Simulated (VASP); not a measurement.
**SrCd: single point with r2SCAN**

SrCd:

```xyz
2
Lattice="4.0435 0.0000 0.0000 0.0000 4.0435 0.0000 0.0000 0.0000 4.0435" Properties=species:S:1:pos:R:3 pbc="T T T"
Sr    2.0217    2.0217    2.0217
Cd    0.0000    0.0000    0.0000
```

```json
{"Program": "VASP 6.6.1", "Task": "single point", "Functional": "r2SCAN", "Potentials or basis": "VASP PAW PBE potentials, release 64 (Sr_sv, Cd)", "Cutoff": "520 eV", "k mesh": "10 × 10 × 10", "Occupations": "fermi-dirac, width 0.08 eV", "Spin": "no spin polarisation"}
```

The pressure is 0.1 GPa. The band gap on the k mesh is zero (bands 11 and 12 overlap by 2.40 eV).

Levels at points of the mesh, in eV from the Fermi level:
```tsv
k point	band 8	band 9	band 10	band 11	band 12	band 13	band 14	band 15
(0.00, 0.00, 0.00)	-8.83	-8.83	-5.98	1.63	1.63	4.15	4.15	4.15
(0.50, 0.00, 0.00)	-8.82	-8.81	-3.80	-2.37	2.12	2.48	2.48	5.61
(0.50, 0.50, 0.00)	-8.90	-8.70	-3.20	-0.10	-0.10	1.46	4.15	4.15
(0.50, 0.50, 0.50)	-8.70	-8.70	-0.78	-0.78	-0.78	-0.74	4.90	4.90
```

Wall time 110 s on 1 thread of Intel(R) Xeon(R) Platinum 8488C (Sapphire Rapids), on a shared host, peak memory 0.22 GiB.

Caveat: the PAW data sets were made with another functional, which shifts forces and pressure a little.
